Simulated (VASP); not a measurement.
# NaGa (Cmcm) in VASP: a series of runs

NaGa is run at these levels: BLYP, LDA, PBEsol; tasks: single point.

Program: VASP 6.6.1. These are calculated values, not measurements. Logs are shortened: lines on timing, memory, paths and dates and some standing lists are left out, and cuts for length are marked.

## (1) The cell of the first run

It takes space group Cmcm (No. 63, orthorhombic). The conventional cell has a = 5.835 Å, b = 8.596 Å, c = 4.499 Å, α = 90.00°, β = 90.00°, γ = 90.00°. Within 4.2 Å of Na (site symmetry m2m) lie 9 Ga at 3.10 to 4.17 Å and 6 Na at 3.75 to 3.91 Å. Within 3.3 Å of Ga (site symmetry m2m) lie 2 Ga at 2.42 Å and 5 Na at 3.10 to 3.25 Å.

## (2) Single point, BLYP

The input, INCAR:

```
  AGGAC = 1.0
  AGGAX = 1.0
  ALDAC = 0.0
  ALDAX = 1.0
  ALGO = Normal
  EDIFF = 1E-6
  ENCUT = 520
  GGA = B5
  ISIF = 2
  ISMEAR = 1
  LASPH = True
  LCHARG = False
  LREAL = False
  LWAVE = False
  NBANDS = 28
  NELM = 80
  PREC = Accurate
  SIGMA = 0.1
```

The input, KPOINTS:

```
k-points
0
Gamma
  5 5 5
```

The input, POSCAR:

```
NaGa
1.0
    2.9172520000     -4.2979160000      0.0000000000
    2.9172520000      4.2979160000      0.0000000000
    0.0000000000      0.0000000000      4.4988140000
Na Ga
2 2
Direct
    0.6745780001      0.3254219999      0.2500000000
    0.3254219999      0.6745780001      0.7500000000
    0.0526189995      0.9473810005      0.2500000000
    0.9473810005      0.0526189995      0.7500000000
```

Potentials or basis: VASP PAW PBE potentials, release 64 (Na_pv, Ga_d).

Started as:

```
> cat potpaw_PBE.64/Na_pv/POTCAR potpaw_PBE.64/Ga_d/POTCAR > POTCAR
> mpirun -np 1 vasp_std > vasp.out
```

OUTCAR:

```text
EDIFF = 1E-6
   ENCUT = 520
   GGA = B5
   ISIF = 2
   ISMEAR = 1
   LASPH = True
   LREAL = False
   NELM = 80
   PREC = Accurate

 ion  position               nearest neighbor table
   1  0.675  0.325  0.250-
   2  0.325  0.675  0.750-
   3  0.053  0.947  0.250-   4 2.42   4 2.42
   4  0.947  0.053  0.750-   3 2.42   3 2.42

  LATTYP: Found a base centered orthorhombic cell.
 ALAT       =     5.8345040000
 B/A-ratio  =     1.4732755346
 C/A-ratio  =     0.7710705143

  Lattice vectors:

 A1 = (   2.9172520000,  -4.2979160000,   0.0000000000)
 A2 = (   2.9172520000,   4.2979160000,   0.0000000000)
 A3 = (   0.0000000000,   0.0000000000,   4.4988140000)

Analysis of symmetry for initial positions (statically):
=====================================================================
 Subroutine PRICEL returns:
 Original cell was already a primitive cell.

 Routine SETGRP: Setting up the symmetry group for a
 base centered orthorhombic supercell.

 Subroutine GETGRP returns: Found  8 space group operations
 (whereof  4 operations were pure point group operations)
 out of a pool of  8 trial point group operations.

The static configuration has the point symmetry C_2h.
 The point group associated with its full space group is D_2h.

Analysis of symmetry for dynamics (positions and initial velocities):
=====================================================================
 Subroutine PRICEL returns:
 Original cell was already a primitive cell.

 Routine SETGRP: Setting up the symmetry group for a
 base centered orthorhombic supercell.

 Subroutine GETGRP returns: Found  8 space group operations
 (whereof  4 operations were pure point group operations)
 out of a pool of  8 trial point group operations.

The dynamic configuration has the point symmetry C_2h.
 The point group associated with its full space group is D_2h.

 Subroutine INISYM returns: Found  8 space group operations
 (whereof  4 operations are pure point group operations),
 and found     1 'primitive' translations

----------------------------------------------------------------------------------------

                                     Primitive cell

  volume of cell :     112.8132

  direct lattice vectors                    reciprocal lattice vectors
     2.917252000 -4.297916000  0.000000000     0.171394175 -0.116335452  0.000000000
     2.917252000  4.297916000  0.000000000     0.171394175  0.116335452  0.000000000
     0.000000000  0.000000000  4.498814000     0.000000000  0.000000000  0.222280806

  length of vectors
     5.194462549  5.194462549  4.498814000     0.207147051  0.207147051  0.222280806

  position of ions in fractional coordinates (direct lattice)
     0.674578000  0.325422000  0.250000000
     0.325422000  0.674578000  0.750000000
     0.052618999  0.947381001  0.250000000
     0.947381001  0.052618999  0.750000000

  ion indices of the primitive-cell ions
   primitive index   ion index
                 1           1
                 2           2
                 3           3
                 4           4

----------------------------------------------------------------------------------------

 KPOINTS: k-points

Automatic generation of k-mesh.
 Grid dimensions read from file:
 generate k-points for:    5    5    5

 Generating k-lattice:

  Cartesian coordinates                     Fractional coordinates (reciprocal lattice)
     0.034278835 -0.023267090  0.000000000     0.200000000 -0.000000000  0.000000000
     0.034278835  0.023267090  0.000000000    -0.000000000  0.200000000  0.000000000
     0.000000000  0.000000000  0.044456161     0.000000000  0.000000000  0.200000000

  Length of vectors
     0.041429410  0.041429410  0.044456161

  Shift w.r.t. Gamma in fractional coordinates (k-lattice)
     0.000000000  0.000000000  0.000000000

 Subroutine IBZKPT returns following result:
 ===========================================

 Found     27 irreducible k-points:

 Following reciprocal coordinates:
            Coordinates               Weight
  0.000000  0.000000  0.000000      1.000000
  0.200000  0.000000  0.000000      4.000000
  0.400000  0.000000  0.000000      4.000000
  0.200000  0.200000  0.000000      2.000000
  0.400000  0.200000  0.000000      4.000000
 -0.400000  0.200000  0.000000      4.000000
[... 16 lines left out ...]
  0.400000  0.200000  0.400000      8.000000
 -0.400000  0.200000  0.400000      8.000000
 [... further k-points ...]
   k-points           NKPTS =     27   k-points in BZ     NKDIM =     27   number of bands    NBANDS=     28
   number of dos      NEDOS =    301   number of ions     NIONS =      4
   total plane-waves  NPLWV =  57600
   dimension x,y,z NGX =    40 NGY =   40 NGZ =   36
   dimension x,y,z NGXF=    80 NGYF=   80 NGZF=   72
   ions per type =               2   2
   NGX,Y,Z   is equivalent  to a cutoff of  12.80, 12.80, 13.30 a.u.
   NGXF,Y,Z  is equivalent  to a cutoff of  25.60, 25.60, 26.61 a.u.
 SYSTEM =  unknown system
   PREC   = accura    normal or accurate (medium, high low for compatibility)
   ISTART =      0    job   : 0-new  1-cont  2-samecut
   ICHARG =      2    charge: 1-file 2-atom 10-const
   ISPIN  =      1    spin polarized calculation?
   LNONCOLLINEAR =      F non collinear calculations
   LSORBIT =      F    spin-orbit coupling
   LASPH  =      T    aspherical Exc in radial PAW
   ENCUT  =  520.0 eV  38.22 Ry    6.18 a.u.   9.66  9.66  8.36*2*pi/ulx,y,z
   NELM   =     80;   NELMIN=  2; NELMDL= -5     # of ELM steps
   EDIFF  = 0.1E-05   stopping-criterion for ELM
   LREAL  =      F    real-space projection
   EDIFFG = 0.1E-04   stopping-criterion for IOM
   NSW    =      0    number of steps for IOM
   IBRION =     -1    ionic relax: 0-MD 1-quasi-New 2-CG
   NFREE  =      0    steps in history (QN), initial steepest desc. (CG)
   ISIF   =      2    stress and relaxation
   ISYM   =      2    0-nonsym 1-usesym 2-fastsym
   POTIM  = 0.5000    time-step for ionic-motion
   TEBEG  =    0.0;   TEEND  =   0.0 temperature during run
   PSTRESS=    0.0 pullay stress
   NELECT =      40.0000    total number of electrons
   NUPDOWN=      -1.0000    fix difference up-down
   EMIN   =  10.00;   EMAX   =-10.00  energy-range for DOS
   EFERMI =   0.00;   METHOD = LEGACY
   ISMEAR =     1;   SIGMA  =   0.10  broadening in eV -4-tet -1-fermi 0-gaus
   EFERMI_NEDOS =   21; number of points for ismear=-14 and -15
   IALGO  =     38    algorithm
   IMIX   =      4    mixing-type and parameters
     AMIX     =   0.40;   BMIX     =  1.00
     AMIX_MAG =   1.60;   BMIX_MAG =  1.00
  volume/ion in A,a.u.               =      28.20       190.33
  Fermi-wavevector in a.u.,A,eV,Ry     =   1.158710  2.189645 18.267311  1.342610
  Thomas-Fermi vector in A             =   2.295310
   LORBIT       =      0    0 simple, 1 ext, 2 COOP (PROOUT), +10 PAW based schemes
   GGA     = B5    functional components
   LHFCALC =     F    Hartree Fock is set to
   AEXX    =    0.0000 exact exchange contribution
   IVDW    =     0    specifies the selected vdW correction
   LEPSILON=     F    determine dielectric tensor
   LRPA    =     F    only Hartree local field effects (RPA)
 non-spin polarized calculation
 Methfessel and Paxton  Order N= 1 SIGMA  =   0.10
  energy-cutoff  :      520.00
  volume of cell :      112.81
 maximum number of plane-waves:      3058
   NGX = 19   NGY = 19   NGZ = 17

 number of electron      40.0000008 magnetization

 Free energy of the ion-electron system (eV)
  ---------------------------------------------------
  ext. energy  EPLUGINS =         0.00000000
  ---------------------------------------------------
  free energy    TOTEN  =        -6.74816174 eV

  energy without entropy =       -6.74691726  energy(sigma->0) =       -6.74774692

 E-fermi :   2.0079     XC(G=0):  -7.4674

 val. band max:        1.9718298729   @ k =   0.4000   0.2000   0.4000
 cond. band min:       2.0352084647   @ k =  -0.4000   0.2000   0.4000
 fundamental gap:      0.0633785918
 Fermi energy:         2.0079284584

 k-point     1 :       0.0000    0.0000    0.0000
  band No.  band energies     occupation
      1     -22.9584      2.00000
      2     -22.9548      2.00000
      3     -22.9473      2.00000
      4     -22.9441      2.00000
      5     -22.9425      2.00000
      6     -22.9325      2.00000
[... 20 lines left out ...]
     27       9.0674      0.00000
     28       9.1000      0.00000

 k-point     2 :       0.2000    0.0000    0.0000
  band No.  band energies     occupation
      1     -22.9576      2.00000
      2     -22.9550      2.00000
      3     -22.9481      2.00000
      4     -22.9453      2.00000
      5     -22.9407      2.00000
      6     -22.9334      2.00000
[... 20 lines left out ...]
     27       8.3331      0.00000
     28       9.0744      0.00000

 k-point     3 :       0.4000    0.0000    0.0000
  band No.  band energies     occupation
      1     -22.9558      2.00000
      2     -22.9553      2.00000
      3     -22.9499      2.00000
      4     -22.9462      2.00000
      5     -22.9381      2.00000
      6     -22.9354      2.00000
[... 20 lines left out ...]
     27       8.6051      0.00000
     28       8.8939      0.00000

 k-point     4 :       0.2000    0.2000    0.0000
  band No.  band energies     occupation
      1     -22.9563      2.00000
      2     -22.9555      2.00000
      3     -22.9494      2.00000
      4     -22.9458      2.00000
      5     -22.9373      2.00000
      6     -22.9364      2.00000
[... 578 lines left out ...]
     27       8.7661      0.00000
     28       9.0950      0.00000

 k-point    23 :       0.4000    0.2000    0.4000
  band No.  band energies     occupation
      1     -22.9589      2.00000
      2     -22.9583      2.00000
      3     -22.9489      2.00000
      4     -22.9458      2.00000
      5     -22.9367      2.00000
      6     -22.9355      2.00000
[... 20 lines left out ...]
     27       9.1908      0.00000
     28       9.4221      0.00000

 k-point    24 :      -0.4000    0.2000    0.4000
  band No.  band energies     occupation
      1     -22.9591      2.00000
      2     -22.9576      2.00000
      3     -22.9481      2.00000
      4     -22.9454      2.00000
      5     -22.9384      2.00000
      6     -22.9354      2.00000
[... 20 lines left out ...]
     27       8.8691      0.00000
     28       9.5476      0.00000

 [... further k-points ...]

------------------------ aborting loop because EDIFF is reached ----------------------------------------

  FORCE on cell =-STRESS in cart. coord.  units (eV):
  Direction    XX          YY          ZZ          XY          YZ          ZX
  --------------------------------------------------------------------------------------
  -------------------------------------------------------------------------------------
  Total        0.0817755      0.5044639      1.3875872      0.0000000     -0.0000000      0.0000000
  in kB        1.1613794      7.1644153     19.7065672      0.0000000     -0.0000000      0.0000000
  external PRESSURE =       9.3441207 kB  Pullay stress =       0.0000000 kB

 VOLUME and BASIS-vectors are now :
 -----------------------------------------------------------------------------
  energy-cutoff  :      520.00
  volume of cell :      112.81
      direct lattice vectors                 reciprocal lattice vectors
     2.917252000 -4.297916000  0.000000000     0.171394175 -0.116335452  0.000000000
     2.917252000  4.297916000  0.000000000     0.171394175  0.116335452  0.000000000
     0.000000000  0.000000000  4.498814000     0.000000000  0.000000000  0.222280806

 POSITION                                       TOTAL-FORCE (eV/Angst)
 -----------------------------------------------------------------------------------
      2.91725     -1.50064      1.12470         0.000000     -0.064008      0.000000
      2.91725      1.50064      3.37411         0.000000      0.064008      0.000000
      2.91725      3.84561      1.12470         0.000000     -0.229788      0.000000
      2.91725     -3.84561      3.37411         0.000000      0.229788     -0.000000
 -----------------------------------------------------------------------------------
    total drift:                                0.000000     -0.000000      0.000000

  FREE ENERGIE OF THE ION-ELECTRON SYSTEM (eV)
  ---------------------------------------------------
  free  energy   TOTEN  =        -6.7481617404 eV

  energy  without entropy=       -6.7469172648  energy(sigma->0) =       -6.74774692
```

Run time: 72 s. Hardware: 1 thread of Intel Xeon 6975P-C, shared host; peak memory 0.25 GiB.

What came out:

```yaml
Free_energy: -6.7482 eV
Pressure: 0.9 GPa
Largest_force: 0.230 eV/Å
Band_gap_on_the_k_mesh: zero (bands 20 and 21 overlap by 0.81 eV)
```

Forces in eV/Å, atoms in the order of the input:
```
Na   0.000 -0.064  0.000
Na   0.000  0.064  0.000
Ga   0.000 -0.230  0.000
Ga   0.000  0.230  0.000
```

Stress tensor (GPa, compression positive):
```
0.12 0.00 0.00
0.00 0.72 0.00
0.00 0.00 1.97
```

Caveat: the PAW data sets were made with another functional, which shifts forces and pressure a little.

(Continued in part 2 of 2.)
